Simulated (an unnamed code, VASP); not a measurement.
**CaF2 (Fluorite) in two plane-wave programs**

Wanted: the spread between two codes on one cell, functional and k mesh. The cell is a member of a volume series, scaled by 1.015 from a relaxed one, so a pressure remains.

Program: the unnamed code. Level of theory: plane waves, with VASP 6.6.1 beside it; single point at LDA, single point at r2SCAN and single point at RPBE. Results are calculated unless marked as measured.

### 1. Set-up

The structure is cubic, space group Fm-3m (No. 225). The conventional cell has a = 5.364 Å, b = 5.364 Å, c = 5.364 Å, α = 90.00°, β = 90.00°, γ = 90.00°. Nearest to Ca lie 8 F at 2.32 Å. F has 4 Ca at 2.32 Å nearest. Farther neighbours and most contacts between anions are not listed.

### 2. VASP: single point, LDA

A single point gives forces, pressure and levels at one fixed geometry, so differences don't come from the geometry; what else differs is listed under the comparison.

Lines of VASP's logs that name or quote its potential files are left out.

The input asks for a relaxation, which ended at its first step since no free force or stress exceeded the threshold; so it serves as a single point.

Input file INCAR:

```
SYSTEM = CaF2
PREC = Accurate
ENCUT = 520
EDIFF = 1E-06
NELM = 100
ISMEAR = 0
SIGMA = 0.03
LREAL = .FALSE.
ALGO = Normal
GGA = CA
NBANDS = 18
LORBIT = 11
LWAVE = .FALSE.
LCHARG = .FALSE.
KPAR = 8
IBRION = 2
NSW = 30
ISIF = 4
EDIFFG = -0.01
```

Input file POSCAR:

```
CaF2
1.0
    0.0000000000      2.6820676224      2.6820676224
    2.6820676224      0.0000000000      2.6820676224
    2.6820676224      2.6820676224      0.0000000000
Ca F
1 2
Direct
    0.0000000000      0.0000000000      0.0000000000
    0.7500000000      0.7500000000      0.7500000000
    0.2500000000      0.2500000000      0.2500000000
```

Input file KPOINTS:

```
Automatic mesh
0
Gamma
8 8 8
0 0 0
```

The projector-augmented-wave data sets are Ca_sv and F (LDA family, release 64).

Run with:

```console
> mpirun -np 8 vasp_std
```

Numbers of over 12 decimals in the logs are rounded to 6 here.

The program printed:

```text
[banner, memory and clock lines left out]
running    8 mpi-ranks, on    1 nodes
 distrk:  each k-point on    1 cores,    8 groups
 distr:  one band on    1 cores,    1 groups

 POSCAR found type information on POSCAR CaF
 POSCAR found :  2 types and       3 ions
|                                                                             |
|           W    W    AA    RRRRR   N    N  II  N    N   GGGG   !!!           |
|           W    W   A  A   R    R  NN   N  II  NN   N  G    G  !!!           |
|           W    W  A    A  R    R  N N  N  II  N N  N  G       !!!           |
|           W WW W  AAAAAA  RRRRR   N  N N  II  N  N N  G  GGG   !            |
|           WW  WW  A    A  R   R   N   NN  II  N   NN  G    G                |
|           W    W  A    A  R    R  N    N  II  N    N   GGGG   !!!           |
|                                                                             |
|     For optimal performance we recommend to set                             |
|       NCORE = 2 up to number-of-cores-per-socket                            |
|     NCORE specifies how many cores store one orbital (NPAR=cpu/NCORE).      |
|     This setting can greatly improve the performance of VASP for DFT.       |
|     The default, NCORE=1 might be grossly inefficient on modern             |
|     multi-core architectures or massively parallel machines. Do your        |
|     Unfortunately you need to use the default for GW and RPA                |
|     calculations (for HF NCORE is supported but not extensively tested      |
|     yet).                                                                   |
|                                                                             |

 LDA part: xc-table for (Slater(with rela. corr.)+CA(PZ))
 , standard interpolation
 POSCAR, INCAR and KPOINTS ok, starting setup
 FFT: planning ... GRIDC
 FFT: planning ... GRID_SOFT
 FFT: planning ... GRID
 WAVECAR not read
 entering main loop
       N       E                     dE             d eps       ncg     rms          rms(c)
DAV:   1     0.214867990413E+03    0.21487E+03   -0.13731E+04  1044   0.136E+03
DAV:   2    -0.909622474872E+01   -0.22396E+03   -0.21632E+03  1238   0.361E+02
DAV:   3    -0.199076527485E+02   -0.10811E+02   -0.10774E+02  1122   0.858E+01
DAV:   4    -0.202818384444E+02   -0.37419E+00   -0.37383E+00  1704   0.128E+01
DAV:   5    -0.202847067135E+02   -0.28683E-02   -0.28682E-02  1182   0.113E+00    0.770E+00
DAV:   6    -0.190667855445E+02    0.12179E+01   -0.53627E+00  1066   0.164E+01    0.305E+00
DAV:   7    -0.190251861450E+02    0.41599E-01   -0.15653E-01  1224   0.371E+00    0.165E+00
DAV:   8    -0.190050815369E+02    0.20105E-01   -0.30635E-02  1284   0.195E+00    0.166E-01
DAV:   9    -0.190055500285E+02   -0.46849E-03   -0.42351E-03  1444   0.492E-01    0.113E-01
DAV:  10    -0.190056986271E+02   -0.14860E-03   -0.37008E-04  1174   0.166E-01    0.202E-02
DAV:  11    -0.190057035942E+02   -0.49670E-05   -0.22083E-05  1232   0.497E-02    0.912E-03
DAV:  12    -0.190057030083E+02    0.58590E-06   -0.77815E-06  1610   0.262E-02
   1 F= -.19005703E+02 E0= -.19005703E+02  d E =-.190057E+02
 curvature:   0.00 expect dE= 0.000E+00 dE for cont linesearch  0.000E+00
 trial: gam= 0.00000 g(F)=  0.851E-47 g(S)=  0.514E-34 ort = 0.000E+00 (trialstep = 0.100E+01)
 search vector abs. value=  0.100E-09
 reached required accuracy - stopping structural energy minimisation
```

Parts of OUTCAR (step 2):

```text
ion  position               nearest neighbor table
   1  0.000  0.000  0.000-   2 2.32   2 2.32   2 2.32   2 2.32   3 2.32   3 2.32   3 2.32   3 2.32

  LATTYP: Found a face centered cubic cell.
 ALAT       =     5.3641352448

 Subroutine GETGRP returns: Found 48 space group operations
 (whereof 48 operations were pure point group operations)

The static configuration has the point symmetry O_h .

 Found     29 irreducible k-points:

   k-points           NKPTS =     29   k-points in BZ     NKDIM =     29   number of bands    NBANDS=     18

   dimension x,y,z NGX =    28 NGY =   28 NGZ =   28
   dimension x,y,z NGXF=    56 NGYF=   56 NGZF=   56

   ENCUT  =  520.0 eV  38.22 Ry    6.18 a.u.   7.05  7.05  7.05*2*pi/ulx,y,z

   NELECT =      24.0000    total number of electrons

 k-points in reciprocal lattice and weights: Automatic mesh
   0.00000000  0.00000000  0.00000000       0.002
   0.12500000  0.00000000  0.00000000       0.016
   0.25000000  0.00000000  0.00000000       0.016
   0.37500000  0.00000000  0.00000000       0.016
   0.50000000  0.00000000  0.00000000       0.008
   0.12500000  0.12500000  0.00000000       0.012
   0.25000000  0.12500000  0.00000000       0.047
   0.37500000  0.12500000  0.00000000       0.047
   0.50000000  0.12500000  0.00000000       0.047
[...]
-0.37500000  0.50000000  0.12500000       0.023
  -0.25000000  0.50000000  0.25000000       0.012

 average (electrostatic) potential at core
       1 -45.1282       2 -76.5778       3 -76.5778

 E-fermi :  -0.8991

 k-point     1 :       0.0000    0.0000    0.0000
  band No.  band energies     occupation
    ...
      8      -3.4063      2.00000
      9      -3.4063      2.00000
     10      -1.3237      2.00000
     11      -1.3237      2.00000
     12      -1.3237      2.00000
     13       6.1705      0.00000
     14       8.1748      0.00000
     15       8.1748      0.00000
     16      10.5717      0.00000
     17      10.5717      0.00000
    ...

 k-point     2 :       0.1250    0.0000    0.0000
  band No.  band energies     occupation
    ...
      8      -3.3269      2.00000
      9      -3.2549      2.00000
     10      -1.5256      2.00000
     11      -1.4033      2.00000
     12      -1.4033      2.00000
     13       6.5859      0.00000
     14       8.2145      0.00000
     15       8.2145      0.00000
     16      10.4044      0.00000
     17      10.5242      0.00000
    ...

 k-point     3 :       0.2500    0.0000    0.0000
  band No.  band energies     occupation
    ...
      8      -3.1208      2.00000
      9      -2.8983      2.00000
     10      -1.9450      2.00000
     11      -1.6025      2.00000
     12      -1.6025      2.00000
     13       7.5092      0.00000
     14       8.3072      0.00000
     15       8.3072      0.00000
     16      10.1269      0.00000
     17      10.4095      0.00000
    ...

  Total       -0.3704911     -0.3704911     -0.3704911     -0.0000000     -0.0000000      0.0000000
  in kB      -15.3832877    -15.3832877    -15.3832877     -0.0000000     -0.0000000      0.0000000
  external PRESSURE =     -15.3832877 kB  Pullay stress =       0.0000000 kB

  energy-cutoff  :      520.00
  volume of cell :       38.59
      direct lattice vectors                 reciprocal lattice vectors
     0.000000000  2.682067622  2.682067622    -0.186423338  0.186423338  0.186423338
     2.682067622  0.000000000  2.682067622     0.186423338 -0.186423338  0.186423338
     2.682067622  2.682067622  0.000000000     0.186423338  0.186423338 -0.186423338

 POSITION                                       TOTAL-FORCE (eV/Angst)
 -----------------------------------------------------------------------------------
      0.00000      0.00000      0.00000        -0.000000      0.000000     -0.000000
      4.02310      4.02310      4.02310         0.000000      0.000000      0.000000
      1.34103      1.34103      1.34103        -0.000000     -0.000000     -0.000000
 -----------------------------------------------------------------------------------
    total drift:                                0.000000      0.000000      0.000000

  FREE ENERGIE OF THE ION-ELECTRON SYSTEM (eV)
  ---------------------------------------------------
  free  energy   TOTEN  =       -19.0057030083 eV

  energy  without entropy=      -19.0057030083  energy(sigma->0) =      -19.00570301

 reached required accuracy - stopping structural energy minimisation

 total charge
# of ion       s       p       d       tot
------------------------------------------
    1        2.025   5.870   0.250   8.145
    2        1.725   4.373   0.000   6.098
    3        1.725   4.373   0.000   6.098
--------------------------------------------------
tot          5.475  14.615   0.250  20.341

[... 3 further parts left out ...]
```

### 3. The unnamed code: single point, LDA

The unnamed code runs on its default PAW (the set named soft_2) files.

The same cell, functional (in two slightly different forms), mesh and smearing now go to the unnamed code, which takes its cutoff from its data sets.

Input file input.yaml:

```yaml
crystal:
  lattice:
    - [0.0, 2.68206762, 2.68206762]
    - [2.68206762, 0.0, 2.68206762]
    - [2.68206762, 2.68206762, 0.0]
  atoms:
    - { symbol: Ca, position: [0.0, 0.0, 0.0] }
    - { symbol: F, position: [0.75, 0.75, 0.75] }
    - { symbol: F, position: [0.25, 0.25, 0.25] }
hamiltonian:
  xc: lda
  pseudopotentials: { kind: paw }
kpoints:
  mp_grid: { grid: [8, 8, 8] }
scf:
  occupations: { method: gaussian, width: 0.03 }
  n_extra_bands: 4
output:
  forces: true
  stress: true
  eigenvalues: true
```

Run with:

```console
> dft run input.yaml --threads 2 --pin off --max-ram 4608MiB --backend cpu --events-out ev --progress --plain --runs-dir out
```

The program printed:

```text
scf.n_extra_bands = 4 over 12 filled bands (N_el = 24.0): the run solves 16 bands
Engine: dft, aarch64-unknown-linux-gnu
Pseudopotentials: kind: paw
Pseudopotential: Ca, paw, valence charge 10, recommended cutoff 420 eV (normal), Ca.paw
Pseudopotential: F, paw, valence charge 7, recommended cutoff 420 eV (normal), F.paw
Functional definition: SPW92
  exchange = slater_x
  correlation = pw_c
Crystal: 3 atoms, lattice volume = 38.587 Å³
Basis set: ecut = 420 eV, 749 PW (Γ)
Bands: 16, of which v1, the nominal top of the filled ones, is band 12 counted from 1 (11 counted from 0)
Symmetry: 48 space group operations
Space group: Fm-3m (ITA 225), of the structure as read, at distance tolerance 3.4e-5 Å
k-points: 29 of 512
Non-local potential: Ca, projectors of the file, l = 0: 3, l = 1: 2, l = 2: 2
Non-local potential: F, projectors of the file, l = 0: 2, l = 1: 2, l = 2: 1
PAW form: soft (Blöchl's): semilocal exchange-correlation on the pseudo side does not see the compensation charge
PAW frozen core: Ca, regenerated for the run's functional, and the local potential with it (the file was generated under x = pbe(κ = 0.804, μ = 0.219515), c = pbe(β = 0.066725))
PAW frozen core: F, regenerated for the run's functional, and the local potential with it (the file was generated under x = pbe(κ = 0.804, μ = 0.219515), c = pbe(β = 0.066725))
PAW one-centre angular grid: Ca, 110 points (default); XC on 64 Gauss nodes
PAW one-centre angular grid: F, 110 points (default); XC on 64 Gauss nodes
Initial density: superposition of atomic densities (neutral atoms: chi_scale 0, normalization atom), corrected by the library's trained network
Initial wavefunctions: pseudopotential atomic-orbital guess
Functional: x = slater, c = lda
SCF iter   1: F=—  HF=-3366.683643 eV  |F-HF|=—  |Δ(HF+E_count)|=         —  Δρ=1.95e-2  dr2=1.05e-1  ethr=1.77e-3  ⟨swp⟩=6.4  Hψ=2844  notcnv=0
preconditioner: auto → none  [insulator: Δε(μ)=6.972 eV  Ē_g=18.268 eV  σ=0.030 eV  W_gap=1.00  n_scr=14 (ndim 8)  ℏωp=28.0 eV  f_vac=0.104  D(μ)=0.00/eV (n_scr^D=0)  ε∞_Penn≈3.4]
SCF iter   2: F=—  HF=-3366.656913 eV  |F-HF|=—  |Δ(HF+E_count)|=   2.67e-2  Δρ=1.03e-2  dr2=1.92e-2  ethr=4.36e-4  ⟨swp⟩=2.0  Hψ=1100  notcnv=0
SCF iter   3: F=—  HF=-3366.650735 eV  |F-HF|=—  |Δ(HF+E_count)|=   6.18e-3  Δρ=2.01e-3  dr2=8.01e-4  ethr=8.01e-5  ⟨swp⟩=2.0  Hψ=787  notcnv=0
SCF iter   4: F=—  HF=-3366.650492 eV  |F-HF|=—  |Δ(HF+E_count)|=   2.43e-4  Δρ=4.80e-4  dr2=2.42e-5  ethr=3.34e-6  ⟨swp⟩=2.9  Hψ=808  notcnv=0
SCF iter   5: F=—  HF=-3366.650485 eV  |F-HF|=—  |Δ(HF+E_count)|=   7.25e-6  Δρ=3.40e-5  dr2=1.72e-7  ethr=1.01e-7  ⟨swp⟩=2.0  Hψ=644  notcnv=0
SCF iter   6: F=-3366.650485 eV  HF=-3366.650485 eV  |F-HF|=2.64e-9  |Δ(HF+E_count)|=   6.18e-9  Δρ=3.52e-6  dr2=3.24e-9  ethr=4.17e-10  ⟨swp⟩=5.0  Hψ=2085  notcnv=0
SCF 1 converged in 6 iterations: F = -3366.650485 eV  dr2 = 3.24e-9
  greatest PAW one-centre occupation: 0.996 electrons in one spin orbital (limit 2), on the Ca atom at site 0 (counted from 0), in its partial waves of l = 0
SCF converged after 6 iterations
Free energy (F): -3366.650485 eV
Harris-Foulkes:  -3366.650485 eV  (|F-HF|=2.64e-9)
Internal energy: -3366.650485 eV  (E = F + TS)
E sigma→0 (E₀):  -3366.650485 eV
Fermi energy:    7.055990 eV
--- Per-component energies (eV) ---
  E_band       = -179.477721
  E_kinetic    = 690.962994
  E_local      = -1743.105593  (includes V_loc(G=0)·N_el)
  E_nonlocal   = 218.311858
  E_hartree    = 614.610926
  E_xc         = -293.241374
  E_vxc        = -374.616693  (∫ρ·V_xc dr)
  E_paw        = -1191.512611  (= ΣΔE_a)
  E_vpaw       = -200.254261  (= ΣTr[D̂ρ^β])
  E_aug_tail   = 0.004031  (compensation charges beyond the density's cutoff)
  E_ewald      = -1663.190386
  E_core_change = 0.509669  (= ΣΔE_core)
  E_smearing   = -0.000000  (= −TS)
  E_closure    = 0.000000  (closes the sum)
  Σ components = -3366.650485   (vs F -3366.650485, Δ=0.00e0)
--- Forces (eV/Å), atoms counted from 1 ---
  atom   1  Ca    -0.00000000     0.00000000     0.00000000
  atom   2  F      0.00000000    -0.00000000    -0.00000000
  atom   3  F      0.00000000     0.00000000    -0.00000000
  max |Σ_I F_I| component: 2.08e-17 eV/Å
--- Stress (GPa, compression-positive) ---
       -2.069320      -0.000000       0.000000
        0.000000      -2.069320      -0.000000
        0.000000       0.000000      -2.069320
  P = ⅓ Tr σ = -2.0693 GPa (-20.693 kbar)
--- Band table (eV; the first three rows and the last of 29) ---
  k-point 0: bands = [... 8 lower, 1.0922, 3.1624, 3.1624, 3.1624, 10.6806, 12.6777, 12.6777, 15.0601]
  k-point 1: bands = [... 8 lower, 1.2411, 2.9624, 3.0838, 3.0838, 11.0952, 12.7168, 12.7168, 14.8934]
  k-point 2: bands = [... 8 lower, 1.5941, 2.5447, 2.8848, 2.8848, 12.0168, 12.8083, 12.8083, 14.6183]
  k-point 28: bands = [... 8 lower, 2.3109, 2.3109, 3.1183, 3.3309, 11.8088, 13.3478, 13.6181, 13.6181]
```

The job ended after 1.1 s (2 threads of Arm Neoverse V2, shared host; peak memory 0.27 GiB).

Reading the cycles: dr2 is the Hartree energy of the density residual (eV), the measure of convergence; HF is the Harris–Foulkes estimate of the energy, which meets the free energy F at convergence.

The run ends at a pressure of -2.07 GPa.

### 4. Side by side

Known differences besides the PAW data sets themselves: the two LDA forms differ slightly; the cutoff is 420 eV in the unnamed code and 520 eV in VASP; the unnamed code makes its cores anew for this functional, VASP keeps those of its LDA data sets. Total energies have different zeros and are not compared.

Compared:

```csv
quantity,unnamed code,VASP,difference
pressure (GPa),-2.07,-1.54,-0.53
gap on the k mesh (eV),7.249,7.224,+0.025
```

The unnamed code's pressure holds a Pulay correction of 0.87 GPa; VASP's holds none.

### 5. What moves the difference

An all-electron run, which needs no data sets, serves as referee.

| run | difference in gap on the k mesh (eV) |
| --- | --- |
| as above | 0.025 |
| unnamed code's all-electron LAPW method | 0.011 |

The further unnamed-code run took 4.4 s on 2 threads of Arm Neoverse V2, shared host.

### 6. VASP: single point, r2SCAN

A single point gives forces, pressure and levels at one fixed geometry, so differences don't come from the geometry; what else differs is listed under the comparison. The cell compared in this pair holds 41.13 Å³, against 38.59 Å³ for the pair before.

The input asks for a relaxation, which ended at its first step since no free force or stress exceeded the threshold; so it serves as a single point.

INCAR: that of step 2 with these lines changed.

```diff
@@ -9,3 +9,4 @@
 ALGO = Normal
-GGA = CA
+METAGGA = R2SCAN
+LASPH = .TRUE.
 NBANDS = 18
```

Input file POSCAR:

```
CaF2
1.0
    0.0000000000      2.7397045855      2.7397045855
    2.7397045855      0.0000000000      2.7397045855
    2.7397045855      2.7397045855      0.0000000000
Ca F
1 2
Direct
    0.0000000000      0.0000000000      0.0000000000
    0.7500000000      0.7500000000      0.7500000000
    0.2500000000      0.2500000000      0.2500000000
```

KPOINTS is that of step 2.

Potentials, in the order of the species: Ca_sv and F (PBE family, release 64).

Run with:

```console
> mpirun -np 8 vasp_std
```

The program printed:

```text
[banner, memory and clock lines left out]
running    8 mpi-ranks, on    1 nodes
[...]
[... a notice as in an earlier step ...]

|                                                                             |
|               ----> ADVICE to this user running VASP <----                  |
|                                                                             |
|     You enforced a specific xc type in the INCAR file but a different       |
|     [... a line on the potential file left out ...]
|     I HOPE YOU KNOW WHAT YOU ARE DOING!                                     |
|                                                                             |

 LDA part: xc-table for (None), standard interpolation
 POSCAR, INCAR and KPOINTS ok, starting setup
[...]
entering main loop
       N       E                     dE             d eps       ncg     rms          rms(c)
DAV:   1     0.210579694922E+03    0.21058E+03   -0.13851E+04  1044   0.139E+03
DAV:   2    -0.219835700343E+02   -0.23256E+03   -0.22490E+03  1252   0.371E+02
DAV:   3    -0.332998453424E+02   -0.11316E+02   -0.11269E+02  1172   0.877E+01
DAV:   4    -0.337567853263E+02   -0.45694E+00   -0.45634E+00  1790   0.131E+01
[...]
DAV:  11    -0.259481343428E+02    0.14628E-03   -0.27433E-03  1104   0.401E-01    0.413E-02
DAV:  12    -0.259480998799E+02    0.34463E-04   -0.18562E-04  1256   0.113E-01    0.355E-03
DAV:  13    -0.259480999309E+02   -0.50954E-07   -0.96007E-06  1386   0.248E-02
   1 F= -.25948100E+02 E0= -.25948100E+02  d E =-.259481E+02
[...]
reached required accuracy - stopping structural energy minimisation
```

Parts of OUTCAR (step 6):

```text
  Total       -0.3731206     -0.3731206     -0.3731206      0.0000000     -0.0000000     -0.0000000
  in kB      -14.5351199    -14.5351199    -14.5351199      0.0000000     -0.0000000     -0.0000000
  external PRESSURE =     -14.5351199 kB  Pullay stress =       0.0000000 kB

 POSITION                                       TOTAL-FORCE (eV/Angst)
 -----------------------------------------------------------------------------------
      0.00000      0.00000      0.00000        -0.000000     -0.000000      0.000000
      4.10956      4.10956      4.10956         0.000000      0.000000     -0.000000
      1.36985      1.36985      1.36985        -0.000000     -0.000000      0.000000
 -----------------------------------------------------------------------------------
    total drift:                                0.000000     -0.000000      0.000000

  FREE ENERGIE OF THE ION-ELECTRON SYSTEM (eV)
  ---------------------------------------------------
  free  energy   TOTEN  =       -25.9480999309 eV

  energy  without entropy=      -25.9480999309  energy(sigma->0) =      -25.94809993

[... 2 parts as in an earlier step ...]

[... 2 further parts left out ...]
[key lines of the parts left out:]
E-fermi :  -1.3859
```

[end of part 1 of 2]

[Lines on the potential files, build, host, timing and source positions are cut from VASP's logs without a mark.]

[Logs are printed without paths, hosts, clocks, repeated set-up lines and the standing remarks that a program may print on its own settings, such as how far it seeks lower states.]

[Hosts, paths, dates, database ids (printed as entryN), source tags and the programs' standing remarks are cut or masked in the printed files.]
